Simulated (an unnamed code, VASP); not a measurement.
# Cs2Se in two plane-wave programs

Wanted: the spread between two codes on one cell, functional and k mesh. The cell is taken from a series of VASP runs on this material, whose earlier steps may have relaxed, scaled or displaced it; both programs get it as it stands. Other levels of theory on this material are compared in a session of their own.

Calculated with the unnamed code; plane waves, with VASP 6.6.1 beside it; single point at LDA, spin-orbit coupling.

### 1. The structure

The structure is trigonal, space group P-3m1 (No. 164). Conventional cell: a = 5.505 Å, b = 5.505 Å, c = 6.626 Å, α = 90.00°, β = 90.00°, γ = 120.00°. Cs has 3 Se at 3.48 Å nearest. Nearest to Se lie 6 Cs at 3.48 Å. Farther neighbours and most contacts between anions are not listed.

Coordinates:

```cif
data_structure
_symmetry_space_group_name_H-M 'P-3m1'
_symmetry_Int_Tables_number 164
_cell_length_a 5.5050
_cell_length_b 5.5050
_cell_length_c 6.6264
_cell_angle_alpha 90.000
_cell_angle_beta 90.000
_cell_angle_gamma 120.000
_cell_volume 173.91
loop_
_atom_site_label
_atom_site_type_symbol
_atom_site_symmetry_multiplicity
_atom_site_Wyckoff_symbol
_atom_site_fract_x
_atom_site_fract_y
_atom_site_fract_z
_atom_site_occupancy
Cs1 Cs 2 d 0.66667 0.33333 0.78571 1
Se1 Se 1 a 0.00000 0.00000 0.00000 1
```

### 2. VASP: single point, LDA, spin-orbit coupling

A single point gives forces, pressure and levels at one fixed geometry, so differences don't come from the geometry; what else differs is listed under the comparison.

Lines of VASP's logs that name or quote its potential files are left out.

The input, INCAR:

```
SYSTEM = Cs2Se
PREC = Accurate
ENCUT = 400
EDIFF = 1E-08
NELM = 100
ISMEAR = 0
SIGMA = 0.02
LREAL = .FALSE.
ALGO = Normal
GGA = CA
LNONCOLLINEAR = .TRUE.
MAGMOM = 0 0 0 0 0 0 0 0 0
NBANDS = 36
GGA_COMPAT = .FALSE.
LASPH = .TRUE.
LSORBIT = .TRUE.
LORBIT = 11
LWAVE = .FALSE.
LCHARG = .FALSE.
KPAR = 4
```

The input, POSCAR:

```
Cs2Se
1.0
    5.5050069140      0.0000000000      0.0000000000
   -2.7525034570      4.7674758360      0.0000000000
    0.0000000000      0.0000000000      6.6264140000
Cs Se
2 1
Direct
    0.6666666670      0.3333333330      0.7857068537
    0.3333333330      0.6666666670      0.2142931463
    0.0000000000      0.0000000000      0.0000000000
```

The input, KPOINTS:

```
Automatic mesh
0
Gamma
6 6 4
0 0 0
```

The input, KPOINTS_OPT:

```
points round the band edges
26
Reciprocal
  0.5000000000  -0.0000000000   0.0000000000 1
  0.0000000000   0.0000000000   0.0000000000 1
  0.4929908075   0.0035045962   0.0000000000 1
  0.5070091925  -0.0035045962   0.0000000000 1
  0.5000000000  -0.0060701388   0.0000000000 1
  0.5000000000   0.0060701388   0.0000000000 1
  0.5000000000   0.0000000000  -0.0084370123 1
  0.5000000000   0.0000000000   0.0084370123 1
  0.4737155281   0.0131422359   0.0000000000 1
  0.5262844719  -0.0131422359   0.0000000000 1
  0.5000000000  -0.0227630204   0.0000000000 1
  0.5000000000   0.0227630204   0.0000000000 1
  0.5000000000   0.0000000000  -0.0316387963 1
  0.5000000000   0.0000000000   0.0316387963 1
 -0.0070091925   0.0035045962   0.0000000000 1
  0.0070091925  -0.0035045962   0.0000000000 1
  0.0000000000  -0.0060701388   0.0000000000 1
  0.0000000000   0.0060701388   0.0000000000 1
  0.0000000000   0.0000000000  -0.0084370123 1
  0.0000000000   0.0000000000   0.0084370123 1
 -0.0262844719   0.0131422359   0.0000000000 1
  0.0262844719  -0.0131422359   0.0000000000 1
  0.0000000000  -0.0227630204   0.0000000000 1
  0.0000000000   0.0227630204   0.0000000000 1
  0.0000000000   0.0000000000  -0.0316387963 1
  0.0000000000   0.0000000000   0.0316387963 1
```

PAW data sets: Cs_sv and Se (LDA family, release 64).

Launch:

```console
> mpirun -np 4 vasp_ncl
```

Numbers of over 12 decimals in the logs are rounded to 6 here.

The log of the run:

```text
[banner, memory and clock lines left out]
running    4 mpi-ranks, on    1 nodes
 distrk:  each k-point on    1 cores,    4 groups
 distr:  one band on    1 cores,    1 groups

 POSCAR found type information on POSCAR CsSe
 POSCAR found :  2 types and       3 ions
 LDA part: xc-table for (Slater(with rela. corr.)+CA(PZ))
 , standard interpolation
 POSCAR, INCAR and KPOINTS ok, starting setup
 FFT: planning ... GRIDC
 FFT: planning ... GRID_SOFT
 FFT: planning ... GRID
 WAVECAR not read
 entering main loop
       N       E                     dE             d eps       ncg     rms          rms(c)
DAV:   1     0.151079325332E+03    0.15108E+03   -0.76297E+03  1728   0.856E+02
DAV:   2     0.584510112571E+01   -0.14523E+03   -0.13870E+03  2316   0.177E+02
DAV:   3    -0.110544614347E+02   -0.16900E+02   -0.16839E+02  2216   0.661E+01
DAV:   4    -0.113455057615E+02   -0.29104E+00   -0.29080E+00  2084   0.104E+01
DAV:   5    -0.113492995539E+02   -0.37938E-02   -0.37924E-02  2176   0.114E+00    0.378E+00
DAV:   6    -0.971171923569E+01    0.16376E+01   -0.27348E+00  1900   0.595E+00    0.197E+00
DAV:   7    -0.945049248198E+01    0.26123E+00   -0.10704E+00  2144   0.388E+00    0.117E+00
DAV:   8    -0.942806755982E+01    0.22425E-01   -0.12753E-01  2140   0.152E+00    0.713E-01
DAV:   9    -0.941680024112E+01    0.11267E-01   -0.24556E-02  1940   0.836E-01    0.325E-01
DAV:  10    -0.941804443228E+01   -0.12442E-02   -0.38204E-02  2128   0.695E-01    0.242E-01
DAV:  11    -0.941898057194E+01   -0.93614E-03   -0.24610E-02  1924   0.702E-01    0.178E-01
DAV:  12    -0.941704585946E+01    0.19347E-02   -0.38260E-03  1856   0.315E-01    0.461E-02
DAV:  13    -0.941701643354E+01    0.29426E-04   -0.10429E-03  1968   0.104E-01    0.229E-02
DAV:  14    -0.941703026357E+01   -0.13830E-04   -0.46580E-05  1908   0.346E-02    0.774E-03
DAV:  15    -0.941703141849E+01   -0.11549E-05   -0.14245E-05  2216   0.152E-02    0.524E-03
DAV:  16    -0.941703047712E+01    0.94137E-06   -0.12962E-06  1896   0.651E-03    0.428E-03
DAV:  17    -0.941702938859E+01    0.10885E-05   -0.43410E-06  2040   0.854E-03    0.965E-04
DAV:  18    -0.941702943339E+01   -0.44802E-07   -0.47231E-07  1884   0.317E-03    0.112E-03
DAV:  19    -0.941702944235E+01   -0.89603E-08   -0.45015E-08  1836   0.896E-04
   1 F= -.94170294E+01 E0= -.94170294E+01  d E =-.278692E-31  mag=     0.0000    -0.0000    -0.0000
 Start KPOINTS_OPT (optional k-point list driver)
k-point batch [1-24\26]
       N       E                     dE             ncg
DAV:   1    -0.122663610879E+04   -0.70201E+04     1728
DAV:   2    -0.459428170734E+04   -0.33676E+04     2256
DAV:   3    -0.500760699719E+04   -0.41333E+03     2156
DAV:   4    -0.501548508059E+04   -0.78781E+01     2160
DAV:   5    -0.501560457596E+04   -0.11950E+00     2152
DAV:   6    -0.501560767018E+04   -0.30942E-02     2152
DAV:   7    -0.501560780154E+04   -0.13137E-03     2136
DAV:   8    -0.501560780817E+04   -0.66232E-05     2160
DAV:   9    -0.501560780853E+04   -0.36255E-06     1732
DAV:  10    -0.501560780855E+04   -0.19120E-07     1744
DAV:  11    -0.501560780855E+04   -0.74397E-09     1372
k-point batch [25-26\26]
       N       E                     dE             ncg
DAV:   1     0.536849449968E+04   -0.12629E+03      144
DAV:   2     0.508555601223E+04   -0.28294E+03      204
DAV:   3     0.505306200797E+04   -0.32494E+02      164
DAV:   4     0.505247313779E+04   -0.58887E+00      192
DAV:   5     0.505246440116E+04   -0.87366E-02      176
DAV:   6     0.505246415015E+04   -0.25101E-03      184
DAV:   7     0.505246414000E+04   -0.10146E-04      168
DAV:   8     0.505246413953E+04   -0.47595E-06      184
DAV:   9     0.505246413950E+04   -0.23548E-07      144
DAV:  10     0.505246413950E+04   -0.15216E-08      152
```

OUTCAR, selected parts (step 2):

```text
ion  position               nearest neighbor table
   1  0.667  0.333  0.786-
   2  0.333  0.667  0.214-
   3  0.000  0.000  0.000-

  LATTYP: Found a hexagonal cell.
 ALAT       =     5.5050069140
 C/A-ratio  =     1.2037067534

 Subroutine GETGRP returns: Found 12 space group operations
 (whereof 12 operations were pure point group operations)

The static configuration has the point symmetry D_3d.

 Found     24 irreducible k-points:

   k-points           NKPTS =     24   k-points in BZ     NKDIM =     24   number of bands    NBANDS=     36

   dimension x,y,z NGX =    36 NGY =   36 NGZ =   48
   dimension x,y,z NGXF=    72 NGYF=   72 NGZF=   96

   ENCUT  =  400.0 eV  29.40 Ry    5.42 a.u.   8.98  8.98 10.81*2*pi/ulx,y,z

   NELECT =      24.0000    total number of electrons

 k-points in reciprocal lattice and weights: Automatic mesh
   0.00000000  0.00000000  0.00000000       0.007
   0.16666667  0.00000000  0.00000000       0.042
   0.33333333 -0.00000000  0.00000000       0.042
   0.50000000 -0.00000000  0.00000000       0.021
   0.16666667  0.16666667  0.00000000       0.042
   0.33333333  0.16666667  0.00000000       0.083
   0.33333333  0.33333333  0.00000000       0.014
   0.00000000  0.00000000  0.25000000       0.014
   0.16666667  0.00000000  0.25000000       0.042
[...]
0.33333333  0.16666667  0.50000000       0.083
   0.33333333  0.33333333  0.50000000       0.014

 average (electrostatic) potential at core
       1 -49.9616       2 -49.9616       3 -61.9568

 E-fermi :   0.1763

 k-point     1 :       0.0000    0.0000    0.0000
  band No.  band energies     occupation
    ...
     20      -0.7055      1.00000
     21      -0.4649      1.00000
     22      -0.4649      1.00000
     23      -0.3506      1.00000
     24      -0.3506      1.00000
     25       1.0499      0.00000
     26       1.0499      0.00000
     27       3.7170      0.00000
     28       3.7170      0.00000
     29       4.1989      0.00000
    ...

 k-point     2 :       0.1667    0.0000    0.0000
  band No.  band energies     occupation
    ...
     20      -0.6901      1.00000
     21      -0.4369      1.00000
     22      -0.4369      1.00000
     23      -0.3277      1.00000
     24      -0.3277      1.00000
     25       1.5058      0.00000
     26       1.5058      0.00000
     27       3.1869      0.00000
     28       3.1869      0.00000
     29       3.9819      0.00000
    ...

 k-point     3 :       0.3333   -0.0000    0.0000
  band No.  band energies     occupation
    ...
     20      -0.6975      1.00000
     21      -0.2761      1.00000
     22      -0.2761      1.00000
     23      -0.1208      1.00000
     24      -0.1208      1.00000
     25       2.2434      0.00000
     26       2.2434      0.00000
     27       2.7633      0.00000
     28       2.7633      0.00000
     29       3.2902      0.00000
    ...

  Total       -0.8917996     -0.8917996     -0.3609603      0.0000000      0.0000000     -0.0000000
  in kB       -8.2158577     -8.2158577     -3.3254094      0.0000000      0.0000000     -0.0000000
  external PRESSURE =      -6.5857082 kB  Pullay stress =       0.0000000 kB

  energy-cutoff  :      400.00
  volume of cell :      173.91
      direct lattice vectors                 reciprocal lattice vectors
     5.505006914  0.000000000  0.000000000     0.181652815  0.104877301  0.000000000
    -2.752503457  4.767475836  0.000000000     0.000000000  0.209754603  0.000000000
     0.000000000  0.000000000  6.626414000     0.000000000  0.000000000  0.150911187

 POSITION                                       TOTAL-FORCE (eV/Angst)
 -----------------------------------------------------------------------------------
      2.75250      1.58916      5.20642        -0.000000     -0.000000     -0.002903
     -0.00000      3.17832      1.42000        -0.000000      0.000000      0.002903
      0.00000      0.00000      0.00000         0.000000      0.000000      0.000000
 -----------------------------------------------------------------------------------
    total drift:                               -0.000000      0.000000     -0.000000

  FREE ENERGIE OF THE ION-ELECTRON SYSTEM (eV)
  ---------------------------------------------------
  free  energy   TOTEN  =        -9.4170294424 eV

  energy  without entropy=       -9.4170294424  energy(sigma->0) =       -9.41702944

 Spin-Orbit-Coupling matrix elements
 Ion:    1  E_soc:     -0.3009488
 Ion:    2  E_soc:     -0.3009488
 Ion:    3  E_soc:     -0.0445470

 total charge
# of ion       s       p       d       tot
------------------------------------------
    1        1.845   4.660   0.053   6.558
    2        1.845   4.660   0.053   6.558
    3        1.447   2.377   0.002   3.825
--------------------------------------------------
tot          5.138  11.697   0.107  16.941

 magnetization (x)
# of ion       s       p       d       tot
------------------------------------------
    1        0.000   0.000  -0.000  -0.000
    2        0.000   0.000  -0.000   0.000
    3        0.000  -0.000  -0.000  -0.000
--------------------------------------------------
tot          0.000   0.000  -0.000  -0.000

 magnetization (y)
# of ion       s       p       d       tot
------------------------------------------
    1       -0.000   0.000   0.000   0.000
    2       -0.000   0.000   0.000   0.000
    3       -0.000   0.000   0.000  -0.000
--------------------------------------------------
tot         -0.000   0.000   0.000   0.000

 magnetization (z)
# of ion       s       p       d       tot
------------------------------------------
    1        0.000   0.000   0.000   0.000
    2        0.000   0.000   0.000   0.000
    3       -0.000   0.000   0.000  -0.000
--------------------------------------------------
tot         -0.000   0.000   0.000  -0.000

[... 3 further parts left out ...]
```

The run ends at a pressure of -0.66 GPa, with forces up to 0.0029 eV/Å.

(Continued in part 2 of 2.)

[Lines on the potential files, build, host, timing and source positions are cut from VASP's logs without a mark.]

[Logs are printed without paths, hosts, clocks, repeated set-up lines and the standing remarks that a program may print on its own settings, such as how far it seeks lower states.]

[Hosts, paths, dates, database ids (printed as entryN), source tags and the programs' standing remarks are cut or masked in the printed files.]
